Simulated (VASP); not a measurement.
# SrTl in VASP: further runs

SrTl is run at these levels: r2SCAN; tasks: single point.

Everything below comes from runs of VASP 6.6.1. Logs are shortened: lines on timing, memory, paths and dates and some standing lists are left out, and cuts for length are marked.

**1. The cell of the first run**

The structure is cubic, space group Pm-3m (No. 221). Conventional cell: a = 3.911 Å, b = 3.911 Å, c = 3.911 Å, α = 90.00°, β = 90.00°, γ = 90.00°. Sr (site symmetry m-3m) has 8 Tl at 3.39 Å and 6 Sr at 3.91 Å within 4.5 Å. Tl (site symmetry m-3m) has 8 Sr at 3.39 Å and 6 Tl at 3.91 Å within 4.5 Å.

**2. Single point, r2SCAN (strain -0.030 along x and y, -0.030 along z)**

Input file POSCAR:

```
SrTl
1.0
    3.9110400000      0.0000000000      0.0000000000
    0.0000000000      3.9110400000      0.0000000000
    0.0000000000      0.0000000000      3.9110400000
Sr Tl
1 1
Direct
    0.0000000000      0.0000000000      0.0000000000
    0.5000000000      0.5000000000      0.5000000000
```

Input file INCAR.step1:

```
SYSTEM = SrTl
PREC = Accurate ; ENCUT = 520
ISMEAR = 0 ; SIGMA = 0.15
LREAL = .False. ; LASPH = .True.
NELM = 100 ; NBANDS = 18
GGA = PE ; ALGO = Normal
EDIFF = 1E-4 ; LWAVE = .True.
LCHARG = .False.
```

Input file INCAR.step2:

```
SYSTEM = SrTl
PREC = Accurate ; ENCUT = 520
EDIFF = 1E-7 ; ISMEAR = 0
SIGMA = 0.15 ; LREAL = .False.
LASPH = .True. ; NELM = 100
ALGO = Normal ; ISIF = 2
LWAVE = .False. ; LCHARG = .False.
METAGGA = R2SCAN ; LMIXTAU = .True.
NBANDS = 18 ; ISTART = 1
```

Input file KPOINTS:

```
regular mesh
0
Gamma
  12 12 12
  0 0 0
```

Potentials or basis: VASP PAW PBE potentials, release 64 (Sr_sv, Tl_d).

Started as:

```sh
$ cat potpaw_PBE.64/Sr_sv/POTCAR potpaw_PBE.64/Tl_d/POTCAR > POTCAR
$ cp INCAR.step1 INCAR
$ mpirun -np 1 vasp_std > vasp.out
$ cp INCAR.step2 INCAR
$ mpirun -np 1 vasp_std > vasp.out
```

OUTCAR:

```text
SYSTEM = SrTl
   PREC = Accurate
   ENCUT = 520
   EDIFF = 1E-7
   ISMEAR = 0
   LREAL = .False.
   LASPH = .True.
   NELM = 100
   ISIF = 2
   METAGGA = R2SCAN
   ISTART = 1

 ion  position               nearest neighbor table
   1  0.000  0.000  0.000-   2 3.39   2 3.39   2 3.39   2 3.39   2 3.39   2 3.39   2 3.39   2 3.39

   2  0.500  0.500  0.500-   1 3.39   1 3.39   1 3.39   1 3.39   1 3.39   1 3.39   1 3.39   1 3.39

  LATTYP: Found a simple cubic cell.
 ALAT       =     3.9110400000

  Lattice vectors:

 A1 = (   3.9110400000,   0.0000000000,   0.0000000000)
 A2 = (   0.0000000000,   3.9110400000,   0.0000000000)
 A3 = (   0.0000000000,   0.0000000000,   3.9110400000)

Analysis of symmetry for initial positions (statically):
=====================================================================
 Subroutine PRICEL returns:
 Original cell was already a primitive cell.

 Routine SETGRP: Setting up the symmetry group for a
 simple cubic supercell.

 Subroutine GETGRP returns: Found 48 space group operations
 (whereof 48 operations were pure point group operations)
 out of a pool of 48 trial point group operations.

The static configuration has the point symmetry O_h .

Analysis of symmetry for dynamics (positions and initial velocities):
=====================================================================
 Subroutine PRICEL returns:
 Original cell was already a primitive cell.

 Routine SETGRP: Setting up the symmetry group for a
 simple cubic supercell.

 Subroutine GETGRP returns: Found 48 space group operations
 (whereof 48 operations were pure point group operations)
 out of a pool of 48 trial point group operations.

The dynamic configuration has the point symmetry O_h .

 Subroutine INISYM returns: Found 48 space group operations
 (whereof 48 operations are pure point group operations),
 and found     1 'primitive' translations

----------------------------------------------------------------------------------------

                                     Primitive cell

  volume of cell :      59.8242

  direct lattice vectors                    reciprocal lattice vectors
     3.911040000  0.000000000  0.000000000     0.255686467  0.000000000  0.000000000
     0.000000000  3.911040000  0.000000000     0.000000000  0.255686467  0.000000000
     0.000000000  0.000000000  3.911040000     0.000000000  0.000000000  0.255686467

  length of vectors
     3.911040000  3.911040000  3.911040000     0.255686467  0.255686467  0.255686467

  position of ions in fractional coordinates (direct lattice)
     0.000000000  0.000000000  0.000000000
     0.500000000  0.500000000  0.500000000

  ion indices of the primitive-cell ions
   primitive index   ion index
                 1           1
                 2           2

----------------------------------------------------------------------------------------

 KPOINTS: regular mesh

Automatic generation of k-mesh.
 Grid dimensions read from file:
 generate k-points for:   12   12   12

 Generating k-lattice:

  Cartesian coordinates                     Fractional coordinates (reciprocal lattice)
     0.021307206  0.000000000  0.000000000     0.083333333  0.000000000  0.000000000
     0.000000000  0.021307206  0.000000000     0.000000000  0.083333333  0.000000000
     0.000000000  0.000000000  0.021307206     0.000000000  0.000000000  0.083333333

  Length of vectors
     0.021307206  0.021307206  0.021307206

  Shift w.r.t. Gamma in fractional coordinates (k-lattice)
     0.000000000  0.000000000  0.000000000

 Subroutine IBZKPT returns following result:
 ===========================================

 Found     84 irreducible k-points:

 Following reciprocal coordinates:
            Coordinates               Weight
  0.000000  0.000000  0.000000      1.000000
  0.083333  0.000000  0.000000      6.000000
  0.166667  0.000000  0.000000      6.000000
  0.250000  0.000000  0.000000      6.000000
  0.333333  0.000000  0.000000      6.000000
  0.416667  0.000000  0.000000      6.000000
[... 16 lines left out ...]
  0.333333  0.333333  0.000000     12.000000
  0.416667  0.333333  0.000000     24.000000
 [... further k-points ...]
   k-points           NKPTS =     84   k-points in BZ     NKDIM =     84   number of bands    NBANDS=     18
   number of dos      NEDOS =    301   number of ions     NIONS =      2
   total plane-waves  NPLWV =  27000
   dimension x,y,z NGX =    30 NGY =   30 NGZ =   30
   dimension x,y,z NGXF=    60 NGYF=   60 NGZF=   60
   ions per type =               1   1
   NGX,Y,Z   is equivalent  to a cutoff of  12.75, 12.75, 12.75 a.u.
   NGXF,Y,Z  is equivalent  to a cutoff of  25.50, 25.50, 25.50 a.u.
 SYSTEM =  SrTl
   PREC   = accura    normal or accurate (medium, high low for compatibility)
   ISTART =      1    job   : 0-new  1-cont  2-samecut
   ICHARG =      0    charge: 1-file 2-atom 10-const
   ISPIN  =      1    spin polarized calculation?
   LNONCOLLINEAR =      F non collinear calculations
   LSORBIT =      F    spin-orbit coupling
   LASPH  =      T    aspherical Exc in radial PAW
   ENCUT  =  520.0 eV  38.22 Ry    6.18 a.u.   7.27  7.27  7.27*2*pi/ulx,y,z
   NELM   =    100;   NELMIN=  2; NELMDL=  0     # of ELM steps
   EDIFF  = 0.1E-06   stopping-criterion for ELM
   LREAL  =      F    real-space projection
   EDIFFG = 0.1E-05   stopping-criterion for IOM
   NSW    =      0    number of steps for IOM
   IBRION =     -1    ionic relax: 0-MD 1-quasi-New 2-CG
   NFREE  =      0    steps in history (QN), initial steepest desc. (CG)
   ISIF   =      2    stress and relaxation
   ISYM   =      2    0-nonsym 1-usesym 2-fastsym
   POTIM  = 0.5000    time-step for ionic-motion
   TEBEG  =    0.0;   TEEND  =   0.0 temperature during run
   PSTRESS=    0.0 pullay stress
   NELECT =      23.0000    total number of electrons
   NUPDOWN=      -1.0000    fix difference up-down
   EMIN   =  10.00;   EMAX   =-10.00  energy-range for DOS
   EFERMI =   0.00;   METHOD = LEGACY
   ISMEAR =     0;   SIGMA  =   0.15  broadening in eV -4-tet -1-fermi 0-gaus
   EFERMI_NEDOS =   21; number of points for ismear=-14 and -15
   IALGO  =     38    algorithm
   IMIX   =      4    mixing-type and parameters
     AMIX     =   0.40;   BMIX     =  1.00
     AMIX_MAG =   1.60;   BMIX_MAG =  1.00
  volume/ion in A,a.u.               =      29.91       201.86
  Fermi-wavevector in a.u.,A,eV,Ry     =   1.190397  2.249524 19.280070  1.417045
  Thomas-Fermi vector in A             =   2.326483
   LORBIT       =      0    0 simple, 1 ext, 2 COOP (PROOUT), +10 PAW based schemes
   METAGGA = R2SCAN    functional components
   LHFCALC =     F    Hartree Fock is set to
   AEXX    =    0.0000 exact exchange contribution
   IVDW    =     0    specifies the selected vdW correction
   LEPSILON=     F    determine dielectric tensor
   LRPA    =     F    only Hartree local field effects (RPA)
 non-spin polarized calculation
 Gauss-broadening in eV      SIGMA  =   0.15
  energy-cutoff  :      520.00
  volume of cell :       59.82
 maximum number of plane-waves:      1640
 NGX is ok and might be reduce to    30
   NGX = 15   NGY = 15   NGZ = 15

 number of electron      22.9999995 magnetization

 Free energy of the ion-electron system (eV)
  ---------------------------------------------------
  ext. energy  EPLUGINS =         0.00000000
  ---------------------------------------------------
  free energy    TOTEN  =       -69.22732740 eV

  energy without entropy =      -69.21526244  energy(sigma->0) =      -69.22129492

 E-fermi :   5.1280     XC(G=0): -10.3395

 val. band max:        5.1021577984   @ k =   0.5000   0.2500   0.1667
 cond. band min:       5.2595325251   @ k =   0.4167   0.2500   0.0833
 fundamental gap:      0.1573747267
 Fermi energy:         5.1280171785

 k-point     1 :       0.0000    0.0000    0.0000
  band No.  band energies     occupation
      1     -31.9826      2.00000
      2     -13.3204      2.00000
      3     -13.3204      2.00000
      4     -13.3204      2.00000
      5      -6.9708      2.00000
      6      -6.9708      2.00000
[... 10 lines left out ...]
     17      10.8997      0.00000
     18      10.8997      0.00000

 k-point     2 :       0.0833    0.0000    0.0000
  band No.  band energies     occupation
      1     -31.9814      2.00000
      2     -13.3425      2.00000
      3     -13.3193      2.00000
      4     -13.3193      2.00000
      5      -6.9691      2.00000
      6      -6.9555      2.00000
[... 10 lines left out ...]
     17      11.0992      0.00000
     18      11.0992      0.00000

 k-point     3 :       0.1667    0.0000    0.0000
  band No.  band energies     occupation
      1     -31.9783      2.00000
      2     -13.4020      2.00000
      3     -13.3164      2.00000
      4     -13.3164      2.00000
      5      -6.9645      2.00000
      6      -6.9135      2.00000
[... 10 lines left out ...]
     17      11.5994      0.00000
     18      11.5994      0.00000

 k-point     4 :       0.2500    0.0000    0.0000
  band No.  band energies     occupation
      1     -31.9740      2.00000
      2     -13.4817      2.00000
      3     -13.3123      2.00000
      4     -13.3123      2.00000
      5      -6.9581      2.00000
      6      -6.8565      2.00000
[... 10 lines left out ...]
     17      12.2770      0.00000
     18      12.2770      0.00000

 k-point     5 :       0.3333    0.0000    0.0000
  band No.  band energies     occupation
      1     -31.9697      2.00000
      2     -13.5594      2.00000
      3     -13.3083      2.00000
      4     -13.3083      2.00000
      5      -6.9517      2.00000
      6      -6.8078      2.00000
[... 10 lines left out ...]
     17      13.0820      0.00000
     18      13.0861      0.00000

 k-point     6 :       0.4167    0.0000    0.0000
  band No.  band energies     occupation
      1     -31.9665      2.00000
      2     -13.6152      2.00000
      3     -13.3053      2.00000
      4     -13.3053      2.00000
      5      -6.9470      2.00000
      6      -6.8128      2.00000
[... 10 lines left out ...]
     17      12.7321      0.00000
     18      13.4666      0.00000

 k-point     7 :       0.5000    0.0000    0.0000
  band No.  band energies     occupation
      1     -31.9654      2.00000
      2     -13.6354      2.00000
      3     -13.3042      2.00000
      4     -13.3042      2.00000
      5      -6.9453      2.00000
      6      -6.8146      2.00000
[... 10 lines left out ...]
     17      12.5811      0.00000
     18      12.8535      0.00000

 k-point     8 :       0.0833    0.0833    0.0000
  band No.  band energies     occupation
      1     -31.9803      2.00000
      2     -13.3451      2.00000
      3     -13.3370      2.00000
      4     -13.3181      2.00000
      5      -6.9608      2.00000
      6      -6.9469      2.00000
[... 10 lines left out ...]
     17      10.9065      0.00000
     18      11.4026      0.00000
[... 229 lines left out ...]
     17      10.5899      0.00000
     18      13.1071      0.00000

 k-point    20 :       0.3333    0.2500    0.0000
  band No.  band energies     occupation
      1     -31.9616      2.00000
      2     -13.5300      2.00000
      3     -13.4433      2.00000
      4     -13.2917      2.00000
      5      -6.8954      2.00000
      6      -6.8672      2.00000
[... 10 lines left out ...]
     17      10.8920      0.00000
     18      13.1127      0.00000

 k-point    21 :       0.4167    0.2500    0.0000
  band No.  band energies     occupation
      1     -31.9586      2.00000
      2     -13.5791      2.00000
      3     -13.4361      2.00000
      4     -13.2867      2.00000
      5      -6.8906      2.00000
      6      -6.8819      2.00000
[... 10 lines left out ...]
     17      11.3389      0.00000
     18      12.8727      0.00000

 k-point    22 :       0.5000    0.2500    0.0000
  band No.  band energies     occupation
      1     -31.9575      2.00000
      2     -13.5971      2.00000
      3     -13.4333      2.00000
      4     -13.2848      2.00000
      5      -6.8887      2.00000
      6      -6.8877      2.00000
[... 10 lines left out ...]
     17      11.5687      0.00000
     18      12.6940      0.00000

 k-point    23 :       0.3333    0.3333    0.0000
  band No.  band energies     occupation
      1     -31.9576      2.00000
      2     -13.5235      2.00000
      3     -13.5009      2.00000
      4     -13.2834      2.00000
      5      -6.8963      2.00000
      6      -6.8807      2.00000
[... 10 lines left out ...]
     17      11.0532      0.00000
     18      12.6435      0.00000

 k-point    24 :       0.4167    0.3333    0.0000
  band No.  band energies     occupation
      1     -31.9546      2.00000
      2     -13.5610      2.00000
      3     -13.4999      2.00000
      4     -13.2773      2.00000
      5      -6.9155      2.00000
      6      -6.8752      2.00000
[... 10 lines left out ...]
     17      11.4295      0.00000
     18      12.1603      0.00000

 [... further k-points ...]

------------------------ aborting loop because EDIFF is reached ----------------------------------------

  FORCE on cell =-STRESS in cart. coord.  units (eV):
  Direction    XX          YY          ZZ          XY          YZ          ZX
  --------------------------------------------------------------------------------------
  -------------------------------------------------------------------------------------
  Total        1.6929122      1.6929122      1.6929122      0.0000000     -0.0000000      0.0000000
  in kB       45.3386144     45.3386144     45.3386144      0.0000000     -0.0000000      0.0000000
  external PRESSURE =      45.3386144 kB  Pullay stress =       0.0000000 kB

 VOLUME and BASIS-vectors are now :
 -----------------------------------------------------------------------------
  energy-cutoff  :      520.00
  volume of cell :       59.82
      direct lattice vectors                 reciprocal lattice vectors
     3.911040000  0.000000000  0.000000000     0.255686467  0.000000000  0.000000000
     0.000000000  3.911040000  0.000000000     0.000000000  0.255686467  0.000000000
     0.000000000  0.000000000  3.911040000     0.000000000  0.000000000  0.255686467

 POSITION                                       TOTAL-FORCE (eV/Angst)
 -----------------------------------------------------------------------------------
      0.00000      0.00000      0.00000         0.000000      0.000000      0.000000
      1.95552      1.95552      1.95552         0.000000      0.000000      0.000000
 -----------------------------------------------------------------------------------
    total drift:                                0.000000      0.000000      0.000000

  FREE ENERGIE OF THE ION-ELECTRON SYSTEM (eV)
  ---------------------------------------------------
  free  energy   TOTEN  =       -69.2273274045 eV

  energy  without entropy=      -69.2152624441  energy(sigma->0) =      -69.22129492
```

Run time: 2.3 min. Hardware: 1 thread of AMD EPYC 9R45 (Zen 5), shared host; peak memory 0.21 GiB.

What came out:

```yaml
Free_energy: -69.2273 eV
Pressure: 4.5 GPa
Band_gap_on_the_k_mesh: zero (an odd number of electrons rules out a gap without spin polarisation)
```

Caveat: the cell differs from its parent crystal (strain -0.030 along x and y, -0.030 along z); the cell stands under pressure; the PAW data sets were made with another functional, which shifts forces and pressure a little; spin-orbit coupling is left out, which moves the levels of the heavy elements.

[end of part 1 of 2]

The gap in the log of VASP goes by the Fermi energy; the results here count the filled bands.